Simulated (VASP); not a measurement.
# InSb3 (Fm-3m) in VASP: settings compared, part 2 of 2

VASP 6.6.1. Earlier steps stand in the parts before.

## Step 3: Single point, PBE

Contents of INCAR:

```
  ALGO = Normal
  EDIFF = 1E-6
  ENCUT = 500
  GGA = PE
  GGA_COMPAT = False
  ISIF = 2
  ISMEAR = -4
  ISYM = 0
  LASPH = True
  LCHARG = False
  LREAL = False
  LWAVE = False
  NBANDS = 22
  NELM = 120
  PREC = Accurate
  SIGMA = 0.1
```

Contents of KPOINTS:

```
k-points
0
Gamma
  4 4 4
```

Contents of POSCAR:

```
InSb3
1.0
    0.0000000000      3.7945550000      3.7945550000
    3.7945550000      0.0000000000      3.7945550000
    3.7945550000      3.7945550000      0.0000000000
In Sb
1 3
Direct
    0.0000000000      0.0000000000      0.0000000000
    0.2500000000      0.2500000000      0.2500000000
    0.7500000000      0.7500000000      0.7500000000
    0.5000000000      0.5000000000      0.5000000000
```

Potentials or basis: VASP PAW PBE potentials, release 64 (In_d, Sb).

On the command line:

```
$ cat potpaw_PBE.64/In_d/POTCAR potpaw_PBE.64/Sb/POTCAR > POTCAR
$ mpirun -np 1 vasp_std > vasp.out
```

Wall time 2.1 min (1 thread of Intel Xeon 8481C, shared host); peak memory 0.28 GiB.

The run converged, but its numbers aren't listed here, since they failed a check.

Caveat: the result breaks the symmetry of the cell; spin-orbit coupling is left out, which moves the levels of the heavy elements; tetrahedron occupations give inexact forces and stress in metals.

## Step 4: Single point, PBE

This run uses another cell than the first one, of 31.14 Å³/atom.

Contents of INCAR:

```
SYSTEM = InSb3
PREC = Accurate
ENCUT = 500
EDIFF = 1E-6
ISMEAR = 0
SIGMA = 0.1
LREAL = .False.
LASPH = .True.
NELM = 120
ALGO = Normal
ISIF = 2
LWAVE = .False.
LCHARG = .False.
GGA = PE
NBANDS = 22
GGA_COMPAT = .False.
```

Contents of KPOINTS:

```
regular mesh
0
Gamma
  4 4 4
  0 0 0
```

Contents of POSCAR:

```
InSb3
1.0
    0.0000000000      3.9639588357      3.9639588357
    3.9639588357      0.0000000000      3.9639588357
    3.9639588357      3.9639588357      0.0000000000
In Sb
1 3
Direct
    0.0000000000      0.0000000000      0.0000000000
    0.2500000000      0.2500000000      0.2500000000
    0.7500000000      0.7500000000      0.7500000000
    0.5000000000      0.5000000000      0.5000000000
```

On the command line:

```
$ cat potpaw_PBE.64/In_d/POTCAR potpaw_PBE.64/Sb/POTCAR > POTCAR
$ mpirun -np 1 vasp_std > vasp.out
```

It took 22 s on 1 thread of Intel Xeon (Emerald Rapids), shared host; peak memory 0.25 GiB.

It converged, with:

- Free energy: -13.7222 eV
- Pressure: -5.4 GPa
- Band gap on the k mesh: zero (bands 14 and 15 overlap by 3.00 eV)

Levels at points of the mesh, in eV from the Fermi level:
```csv
k point,band 11,band 12,band 13,band 14,band 15,band 16,band 17,band 18
"(0.00, 0.00, 0.00)",-2.11,-2.11,-2.02,-2.02,-2.02,-0.49,-0.49,-0.49
"(0.50, 0.00, 0.00)",-2.95,-2.17,-2.17,-0.44,-0.35,1.71,1.71,2.82
"(0.50, 0.50, 0.00)",-4.36,0.00,0.73,0.74,0.74,1.41,1.60,1.60
```

Caveat: the cell stands under tension; spin-orbit coupling is left out, which moves the levels of the heavy elements.

## Step 5: Single point, PBEsol

INCAR: that of step 4 with these lines changed.

```diff
@@ -13,4 +13,4 @@
 LCHARG = .False.
-GGA = PE
-NBANDS = 22
+GGA = PS
+NBANDS = 37
 GGA_COMPAT = .False.
```

Contents of KPOINTS:

```
regular mesh
0
Gamma
  1 1 1
  0 0 0
```

Contents of POSCAR:

```
InSb3
1.0
    0.0000000000      3.7945550000      3.7945550000
    3.7945550000      0.0000000000      3.7945550000
    3.7945550000      3.7945550000      0.0000000000
In Sb
1 3
Direct
    0.0000000000      0.0000000000      0.0000000000
    0.2500000000      0.2500000000      0.2500000000
    0.7500000000      0.7500000000      0.7500000000
    0.5000000000      0.5000000000      0.5000000000
```

Potentials or basis: VASP PAW PBE potentials, release 64 (In_d, Sb_d_GW).

On the command line:

```
$ cat potpaw_PBE.64/In_d/POTCAR potpaw_PBE.64/Sb_d_GW/POTCAR > POTCAR
$ mpirun -np 1 vasp_gam > vasp.out
```

OUTCAR:

```text
SYSTEM = InSb3
   PREC = Accurate
   ENCUT = 500
   EDIFF = 1E-6
   ISMEAR = 0
   LREAL = .False.
   LASPH = .True.
   NELM = 120
   ISIF = 2
   GGA = PS

 ion  position               nearest neighbor table
   1  0.000  0.000  0.000-   2 3.29   3 3.29   3 3.29   3 3.29   3 3.29   2 3.29   2 3.29   2 3.29

   2  0.250  0.250  0.250-   1 3.29   4 3.29   1 3.29   1 3.29   1 3.29   4 3.29   4 3.29   4 3.29

   3  0.750  0.750  0.750-   1 3.29   4 3.29   4 3.29   4 3.29   4 3.29   1 3.29   1 3.29   1 3.29

[... 217 lines left out ...]
  --------------------------------------------------------------------------------------
  -------------------------------------------------------------------------------------
  Total       11.9523942     11.9523942     11.9523942      0.0000000      0.0000000      0.0000000
  in kB      175.2479463    175.2479463    175.2479463      0.0000000      0.0000000      0.0000000
  external PRESSURE =     175.2479463 kB  Pullay stress =       0.0000000 kB

 VOLUME and BASIS-vectors are now :
 -----------------------------------------------------------------------------
  energy-cutoff  :      500.00
  volume of cell :      109.27
      direct lattice vectors                 reciprocal lattice vectors
     0.000000000  3.794555000  3.794555000    -0.131767757  0.131767757  0.131767757
     3.794555000  0.000000000  3.794555000     0.131767757 -0.131767757  0.131767757
     3.794555000  3.794555000  0.000000000     0.131767757  0.131767757 -0.131767757

 POSITION                                       TOTAL-FORCE (eV/Angst)
 -----------------------------------------------------------------------------------
      0.00000      0.00000      0.00000        -0.000000     -0.000000     -0.000000
      1.89728      1.89728      1.89728        -0.000000     -0.000000     -0.000000
      5.69183      5.69183      5.69183         0.000000      0.000000      0.000000
      3.79455      3.79455      3.79455        -0.000000     -0.000000     -0.000000
 -----------------------------------------------------------------------------------
    total drift:                               -0.000000     -0.000000      0.000000

  FREE ENERGIE OF THE ION-ELECTRON SYSTEM (eV)
  ---------------------------------------------------
  free  energy   TOTEN  =        -8.5691039316 eV

  energy  without entropy=       -8.4148415556  energy(sigma->0) =       -8.49197274
```

stdout:

```text
POSCAR found type information on POSCAR InSb
 POSCAR found :  2 types and       4 ions
 scaLAPACK will be used
 -----------------------------------------------------------------------------
|                                                                             |
|                                                                             |
|     You enforced a specific xc type in the INCAR file but a different       |
|     I HOPE YOU KNOW WHAT YOU ARE DOING!                                     |
|                                                                             |
 -----------------------------------------------------------------------------

 LDA part: xc-table for (Slater+PW92), standard interpolation
 POSCAR, INCAR and KPOINTS ok, starting setup
 FFT: planning ... GRIDC
 FFT: planning ... GRID_SOFT
 FFT: planning ... GRID
 WAVECAR not read
 entering main loop
```

Run time: 16 s. Hardware: 1 thread of Intel Xeon Platinum 8488C (Sapphire Rapids), shared host; peak memory 0.22 GiB.

What came out:

| Item | Value |
| --- | --- |
| Free energy | -8.5691 eV |
| Pressure | 17.5 GPa |
| Band gap on the k mesh | zero (filled and empty bands touch) |

Caveat: the k points lie up to 1.43 Å⁻¹ apart, too coarse for converged energies, forces and pressures; the PAW data sets were made with another functional, which shifts forces and pressure a little; spin-orbit coupling is left out, which moves the levels of the heavy elements.

## Step 6: Summary

| level | potentials or basis | cell | k mesh | smearing | gap on the mesh (eV) | pressure (GPa) |
| --- | --- | --- | --- | --- | --- | --- |
| PBE | VASP PAW PBE potentials, release 64 (In_d, Sb) | a = 5.366 Å, angles 60.0°, 4 atoms | 4 × 4 × 4 | tetrahedron | none | -0.1 |
| PBE | VASP PAW PBE potentials, release 64 (In_d, Sb) | a = 5.606 Å, angles 60.0°, 4 atoms | 4 × 4 × 4 | gaussian 0.1 eV | none | -5.4 |
| PBEsol | VASP PAW PBE potentials, release 64 (In_d, Sb_d_GW) | a = 5.366 Å, angles 60.0°, 4 atoms | 1 × 1 × 1 | gaussian 0.1 eV | none | 17.5 |

Alike in all rows: task single point; no spin polarisation; cutoff (eV) 500.

Caveats: some runs use coarse meshes; spin-orbit coupling is left out, which moves the levels of the heavy elements; tetrahedron occupations give inexact forces and stress in metals (at least some runs); the cell stands under tension (at least some runs); the PAW data sets were made with another functional, which shifts forces and pressure a little (at least some runs).

Total energies depend on the potentials used, so only differences within one code and one set of settings carry meaning.
